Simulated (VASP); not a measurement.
# SrAl2H2 (P-3m1) in VASP: a series of runs

The runs below take SrAl2H2 through single point, with r2SCAN.

All numbers are computed with VASP 6.6.1; they aren't measurements. Logs are shortened: lines on timing, memory, paths and dates and some standing lists are left out, and cuts for length are marked.

**1. The cell of the first run**

Symmetry: P-3m1, No. 164, trigonal system. Conventional cell: a = 4.887 Å, b = 4.887 Å, c = 4.721 Å, α = 90.00°, β = 90.00°, γ = 120.00°. Sr (site symmetry -3m) has 6 H at 2.86 Å and 12 Al at 3.56 to 3.81 Å within 3.9 Å. Within 2.3 Å of Al (site symmetry 3m) lie 1 H at 1.71 Å. H (site symmetry 3m) has 1 Al at 1.71 Å within 2.3 Å.

**2. Single point, r2SCAN (strain +0.080 along x and y, +0.000 along z)**

Contents of POSCAR:

```
SrAl2H2
1.0
    4.8873217741      0.0000000000      0.0000000000
   -2.4436608870      4.2325448128      0.0000000000
    0.0000000000      0.0000000000      4.7214000000
Sr Al H
1 2 2
Direct
    0.0000000000      0.0000000000      0.0000000000
    0.3333333333      0.6666666667      0.4589000000
    0.6666666667      0.3333333333      0.5411000000
    0.3333333333      0.6666666667      0.0976000000
    0.6666666667      0.3333333333      0.9024000000
```

Contents of INCAR.step1:

```
SYSTEM = SrAl2H2
PREC     = Accurate       ! precision mode
ENCUT    = 520            ! plane-wave cutoff, eV
ISMEAR   = 0              ! smearing method
SIGMA    = 0.15           ! smearing width, eV
LREAL    = .False.        ! projectors in reciprocal space
LASPH    = .True.         ! aspherical terms in the spheres
NELM     = 100            ! most SCF steps
NBANDS   = 17             ! bands
GGA      = PE             ! functional
ALGO     = Normal         ! electronic algorithm
EDIFF    = 1E-4           ! SCF threshold, eV
LWAVE    = .True.         ! write WAVECAR
LCHARG   = .False.        ! write CHGCAR
```

Contents of INCAR.step2:

```
SYSTEM = SrAl2H2
PREC     = Accurate       ! precision mode
ENCUT    = 520            ! plane-wave cutoff, eV
EDIFF    = 1E-6           ! SCF threshold, eV
ISMEAR   = 0              ! smearing method
SIGMA    = 0.15           ! smearing width, eV
LREAL    = .False.        ! projectors in reciprocal space
LASPH    = .True.         ! aspherical terms in the spheres
NELM     = 100            ! most SCF steps
ALGO     = Normal         ! electronic algorithm
ISIF     = 2              ! what is computed and relaxed
LWAVE    = .False.        ! write WAVECAR
LCHARG   = .True.         ! write CHGCAR
METAGGA  = R2SCAN         ! meta-GGA
LMIXTAU  = .True.       
LELF     = .True.         ! ELF
LVHAR    = .True.       
NBANDS   = 17             ! bands
ISTART   = 1
```

Contents of KPOINTS:

```
regular mesh
0
Gamma
  12 12 10
  0 0 0
```

Potentials or basis: VASP PAW PBE potentials, release 64 (Sr_sv, Al, H).

Launch:

```
$ cat potpaw_PBE.64/Sr_sv/POTCAR potpaw_PBE.64/Al/POTCAR potpaw_PBE.64/H/POTCAR > POTCAR
$ cp INCAR.step1 INCAR
$ mpirun -np 1 vasp_std > vasp.out
$ cp INCAR.step2 INCAR
$ mpirun -np 1 vasp_std > vasp.out
```

OUTCAR:

```text
SYSTEM = SrAl2H2
   PREC = Accurate
   ENCUT = 520
   EDIFF = 1E-6
   ISMEAR = 0
   LREAL = .False.
   LASPH = .True.
   NELM = 100
   ISIF = 2
   METAGGA = R2SCAN
   ISTART = 1

 ion  position               nearest neighbor table
   1  0.000  0.000  0.000-   4 2.86   5 2.86   4 2.86   5 2.86   5 2.86   4 2.86   2 3.56   3 3.56
                             2 3.56   3 3.56   2 3.56   3 3.56   3 3.81   2 3.81   2 3.81   3 3.81
   2  0.333  0.667  0.459-   4 1.71   3 2.85   3 2.85   3 2.85   1 3.56   1 3.56   1 3.56   1 3.81
                             1 3.81   1 3.81
   3  0.667  0.333  0.541-   5 1.71   2 2.85   2 2.85   2 2.85   1 3.56   1 3.56   1 3.56   1 3.81
                             1 3.81   1 3.81
   4  0.333  0.667  0.098-   2 1.71   1 2.86   1 2.86   1 2.86
   5  0.667  0.333  0.902-   3 1.71   1 2.86   1 2.86   1 2.86

  LATTYP: Found a hexagonal cell.
 ALAT       =     4.8873217741
 C/A-ratio  =     0.9660505729

  Lattice vectors:

 A1 = (   4.8873217741,   0.0000000000,   0.0000000000)
 A2 = (  -2.4436608870,   4.2325448128,   0.0000000000)
 A3 = (   0.0000000000,   0.0000000000,   4.7214000000)

Analysis of symmetry for initial positions (statically):
=====================================================================
 Subroutine PRICEL returns:
 Original cell was already a primitive cell.

 Routine SETGRP: Setting up the symmetry group for a
 hexagonal supercell.

 Subroutine GETGRP returns: Found 12 space group operations
 (whereof 12 operations were pure point group operations)
 out of a pool of 24 trial point group operations.

The static configuration has the point symmetry D_3d.

Analysis of symmetry for dynamics (positions and initial velocities):
=====================================================================
 Subroutine PRICEL returns:
 Original cell was already a primitive cell.

 Routine SETGRP: Setting up the symmetry group for a
 hexagonal supercell.

 Subroutine GETGRP returns: Found 12 space group operations
 (whereof 12 operations were pure point group operations)
 out of a pool of 24 trial point group operations.

The dynamic configuration has the point symmetry D_3d.

 Subroutine INISYM returns: Found 12 space group operations
 (whereof 12 operations are pure point group operations),
 and found     1 'primitive' translations

----------------------------------------------------------------------------------------

                                     Primitive cell

  volume of cell :      97.6660

  direct lattice vectors                    reciprocal lattice vectors
     4.887321774  0.000000000  0.000000000     0.204611042  0.118132240  0.000000000
    -2.443660887  4.232544813  0.000000000     0.000000000  0.236264480  0.000000000
     0.000000000  0.000000000  4.721400000     0.000000000  0.000000000  0.211801584

  length of vectors
     4.887321774  4.887321774  4.721400000     0.236264480  0.236264480  0.211801584

  position of ions in fractional coordinates (direct lattice)
     0.000000000  0.000000000  0.000000000
     0.333333333  0.666666667  0.458900000
     0.666666667  0.333333333  0.541100000
     0.333333333  0.666666667  0.097600000
     0.666666667  0.333333333  0.902400000

  ion indices of the primitive-cell ions
   primitive index   ion index
                 1           1
                 2           2
                 3           3
                 4           4
                 5           5

----------------------------------------------------------------------------------------

 KPOINTS: regular mesh

Automatic generation of k-mesh.
 Grid dimensions read from file:
 generate k-points for:   12   12   10

 Generating k-lattice:

  Cartesian coordinates                     Fractional coordinates (reciprocal lattice)
     0.017050920  0.009844353  0.000000000     0.083333333 -0.000000000  0.000000000
     0.000000000  0.019688707  0.000000000     0.000000000  0.083333333  0.000000000
     0.000000000  0.000000000  0.021180158     0.000000000  0.000000000  0.100000000

  Length of vectors
     0.019688707  0.019688707  0.021180158

  Shift w.r.t. Gamma in fractional coordinates (k-lattice)
     0.000000000  0.000000000  0.000000000

 Subroutine IBZKPT returns following result:
 ===========================================

 Found    162 irreducible k-points:

 Following reciprocal coordinates:
            Coordinates               Weight
  0.000000  0.000000  0.000000      1.000000
  0.083333 -0.000000  0.000000      6.000000
  0.166667 -0.000000  0.000000      6.000000
  0.250000  0.000000  0.000000      6.000000
  0.333333  0.000000  0.000000      6.000000
  0.416667 -0.000000  0.000000      6.000000
[... 16 lines left out ...]
  0.166667 -0.000000  0.100000      6.000000
  0.000000  0.166667  0.100000      6.000000
 [... further k-points ...]
   k-points           NKPTS =    162   k-points in BZ     NKDIM =    162   number of bands    NBANDS=     17
   number of dos      NEDOS =    301   number of ions     NIONS =      5
   total plane-waves  NPLWV =  46656
   dimension x,y,z NGX =    36 NGY =   36 NGZ =   36
   dimension x,y,z NGXF=    72 NGYF=   72 NGZF=   72
   ions per type =               1   2   2
   NGX,Y,Z   is equivalent  to a cutoff of  12.25, 12.25, 12.68 a.u.
   NGXF,Y,Z  is equivalent  to a cutoff of  24.49, 24.49, 25.35 a.u.
 SYSTEM =  SrAl2H2
   PREC   = accura    normal or accurate (medium, high low for compatibility)
   ISTART =      1    job   : 0-new  1-cont  2-samecut
   ICHARG =      0    charge: 1-file 2-atom 10-const
   ISPIN  =      1    spin polarized calculation?
   LNONCOLLINEAR =      F non collinear calculations
   LSORBIT =      F    spin-orbit coupling
   LASPH  =      T    aspherical Exc in radial PAW
   ENCUT  =  520.0 eV  38.22 Ry    6.18 a.u.   9.09  9.09  8.78*2*pi/ulx,y,z
   NELM   =    100;   NELMIN=  2; NELMDL=  0     # of ELM steps
   EDIFF  = 0.1E-05   stopping-criterion for ELM
   LREAL  =      F    real-space projection
[... 7 lines left out ...]
   TEBEG  =    0.0;   TEEND  =   0.0 temperature during run
   PSTRESS=    0.0 pullay stress
   NELECT =      18.0000    total number of electrons
   NUPDOWN=      -1.0000    fix difference up-down
   EMIN   =  10.00;   EMAX   =-10.00  energy-range for DOS
   EFERMI =   0.00;   METHOD = LEGACY
   ISMEAR =     0;   SIGMA  =   0.15  broadening in eV -4-tet -1-fermi 0-gaus
   EFERMI_NEDOS =   21; number of points for ismear=-14 and -15
   IALGO  =     38    algorithm
   IMIX   =      4    mixing-type and parameters
     AMIX     =   0.40;   BMIX     =  1.00
     AMIX_MAG =   1.60;   BMIX_MAG =  1.00
  volume/ion in A,a.u.               =      19.53       131.82
  Fermi-wavevector in a.u.,A,eV,Ry     =   0.931647  1.760557 11.809388  0.867966
  Thomas-Fermi vector in A             =   2.058162
   LORBIT       =      0    0 simple, 1 ext, 2 COOP (PROOUT), +10 PAW based schemes
   METAGGA = R2SCAN    functional components
   LHFCALC =     F    Hartree Fock is set to
   AEXX    =    0.0000 exact exchange contribution
   IVDW    =     0    specifies the selected vdW correction
   LEPSILON=     F    determine dielectric tensor
   LRPA    =     F    only Hartree local field effects (RPA)
 non-spin polarized calculation
 Gauss-broadening in eV      SIGMA  =   0.15
  energy-cutoff  :      520.00
  volume of cell :       97.67
 maximum number of plane-waves:      2661
   NGX = 19   NGY = 19   NGZ = 17

 number of electron      17.9999999 magnetization

 Free energy of the ion-electron system (eV)
  ---------------------------------------------------
  ext. energy  EPLUGINS =         0.00000000
  ---------------------------------------------------
  free energy    TOTEN  =       -36.94391980 eV

  energy without entropy =      -36.94268962  energy(sigma->0) =      -36.94330471

 E-fermi :   3.3502     XC(G=0):  -8.8985

 val. band max:        3.3092714099   @ k =   0.0000   0.0000   0.4000
 cond. band min:       3.4342659559   @ k =   0.5000   0.0000   0.0000
 fundamental gap:      0.1249945459
 Fermi energy:         3.3502328015

 k-point     1 :       0.0000    0.0000    0.0000
  band No.  band energies     occupation
      1     -34.5417      2.00000
      2     -15.8861      2.00000
      3     -15.8743      2.00000
      4     -15.8743      2.00000
      5      -5.3249      2.00000
      6      -1.3788      2.00000
[... 9 lines left out ...]
     16       7.8351      0.00000
     17       8.1520      0.00000

 k-point     2 :       0.0833   -0.0000    0.0000
  band No.  band energies     occupation
      1     -34.5416      2.00000
      2     -15.8856      2.00000
      3     -15.8779      2.00000
      4     -15.8750      2.00000
      5      -5.2678      2.00000
      6      -1.4733      2.00000
[... 9 lines left out ...]
     16       7.4826      0.00000
     17       7.9464      0.00000

 k-point     3 :       0.1667   -0.0000    0.0000
  band No.  band energies     occupation
      1     -34.5413      2.00000
      2     -15.8877      2.00000
      3     -15.8844      2.00000
      4     -15.8769      2.00000
      5      -5.1005      2.00000
      6      -1.7307      2.00000
[... 9 lines left out ...]
     16       7.5442      0.00000
     17       8.2825      0.00000

 k-point     4 :       0.2500    0.0000    0.0000
  band No.  band energies     occupation
      1     -34.5409      2.00000
      2     -15.9009      2.00000
      3     -15.8828      2.00000
      4     -15.8794      2.00000
      5      -4.8343      2.00000
      6      -2.0944      2.00000
[... 9 lines left out ...]
     16       7.9024      0.00000
     17       8.7259      0.00000
[... 343 lines left out ...]
      1     -34.5415      2.00000
      2     -15.8898      2.00000
      3     -15.8775      2.00000
      4     -15.8746      2.00000
      5      -5.2020      2.00000
      6      -1.5807      2.00000
[... 9 lines left out ...]
     16       7.5381      0.00000
     17       7.7316      0.00000

 k-point    23 :       0.1667   -0.0000    0.1000
  band No.  band energies     occupation
      1     -34.5412      2.00000
      2     -15.8890      2.00000
      3     -15.8867      2.00000
      4     -15.8765      2.00000
      5      -5.0355      2.00000
      6      -1.7991      2.00000
[... 9 lines left out ...]
     16       7.4450      0.00000
     17       8.0724      0.00000

 k-point    24 :       0.0000    0.1667    0.1000
  band No.  band energies     occupation
      1     -34.5412      2.00000
      2     -15.8887      2.00000
      3     -15.8871      2.00000
      4     -15.8765      2.00000
      5      -5.0379      2.00000
      6      -1.7789      2.00000
[... 9 lines left out ...]
     16       7.8548      0.00000
     17       7.8730      0.00000

 [... further k-points ...]
[... 5 lines left out ...]
  --------------------------------------------------------------------------------------
  -------------------------------------------------------------------------------------
  Total       -4.9465889     -4.9465889     -1.1137910     -0.0000000      0.0000000     -0.0000000
  in kB      -81.1471189    -81.1471189    -18.2713648     -0.0000000      0.0000000     -0.0000000
  external PRESSURE =     -60.1885342 kB  Pullay stress =       0.0000000 kB

 VOLUME and BASIS-vectors are now :
 -----------------------------------------------------------------------------
  energy-cutoff  :      520.00
  volume of cell :       97.67
      direct lattice vectors                 reciprocal lattice vectors
     4.887321774  0.000000000  0.000000000     0.204611042  0.118132240  0.000000000
    -2.443660887  4.232544813  0.000000000     0.000000000  0.236264480  0.000000000
     0.000000000  0.000000000  4.721400000     0.000000000  0.000000000  0.211801584

 POSITION                                       TOTAL-FORCE (eV/Angst)
 -----------------------------------------------------------------------------------
      0.00000      0.00000      0.00000         0.000000      0.000000      0.000000
     -0.00000      2.82170      2.16665        -0.000000     -0.000000     -0.023023
      2.44366      1.41085      2.55475        -0.000000      0.000000      0.023023
     -0.00000      2.82170      0.46081         0.000000      0.000000      0.032606
      2.44366      1.41085      4.26059         0.000000     -0.000000     -0.032606
 -----------------------------------------------------------------------------------
    total drift:                               -0.000000      0.000000     -0.000000

  FREE ENERGIE OF THE ION-ELECTRON SYSTEM (eV)
  ---------------------------------------------------
  free  energy   TOTEN  =       -36.9439197978 eV

  energy  without entropy=      -36.9426896203  energy(sigma->0) =      -36.94330471
```

Run time: 5.2 min. Hardware: 1 thread of Intel Xeon 6975P-C (Granite Rapids), shared host; peak memory 0.42 GiB.

What came out:

```
Free energy            : -36.9439 eV
Pressure               : -6.0 GPa
Largest force          : 0.033 eV/Å
Band gap on the k mesh : zero (bands 9 and 10 overlap by 0.02 eV)
```

Forces on the atoms (eV/Å):
```
Sr   0.000  0.000  0.000
Al   0.000  0.000 -0.023
Al   0.000  0.000  0.023
H    0.000  0.000  0.033
H    0.000  0.000 -0.033
```

Levels at points of the mesh, in eV from the Fermi level:
| k point | band 5 | band 6 | band 7 | band 8 | band 9 | band 10 | band 11 | band 12 | band 13 | band 14 |
| --- | --- | --- | --- | --- | --- | --- | --- | --- | --- | --- |
| (0.00, 0.00, 0.00) | -8.68 | -4.73 | -2.98 | -0.78 | -0.78 | 0.35 | 2.25 | 2.25 | 3.46 | 3.74 |
| (0.50, 0.00, 0.00) | -7.23 | -6.53 | -2.75 | -1.92 | -1.29 | 0.08 | 2.00 | 2.69 | 2.88 | 3.74 |
| (0.00, 0.00, 0.50) | -7.38 | -6.77 | -2.92 | 0.11 | 0.11 | 0.70 | 0.94 | 0.94 | 1.90 | 1.90 |
| (0.50, 0.00, 0.50) | -6.62 | -5.99 | -4.09 | -3.75 | -1.47 | 1.06 | 2.58 | 3.50 | 4.24 | 4.72 |

Caveat: the cell differs from its parent crystal (strain +0.080 along x and y, +0.000 along z); the stress differs along the axes, from -8 to -2 GPa; the PAW data sets were made with another functional, which shifts forces and pressure a little.

(Part 1 of 2 ends here.)

The gap in the log of VASP goes by the Fermi energy; the results here count the filled bands.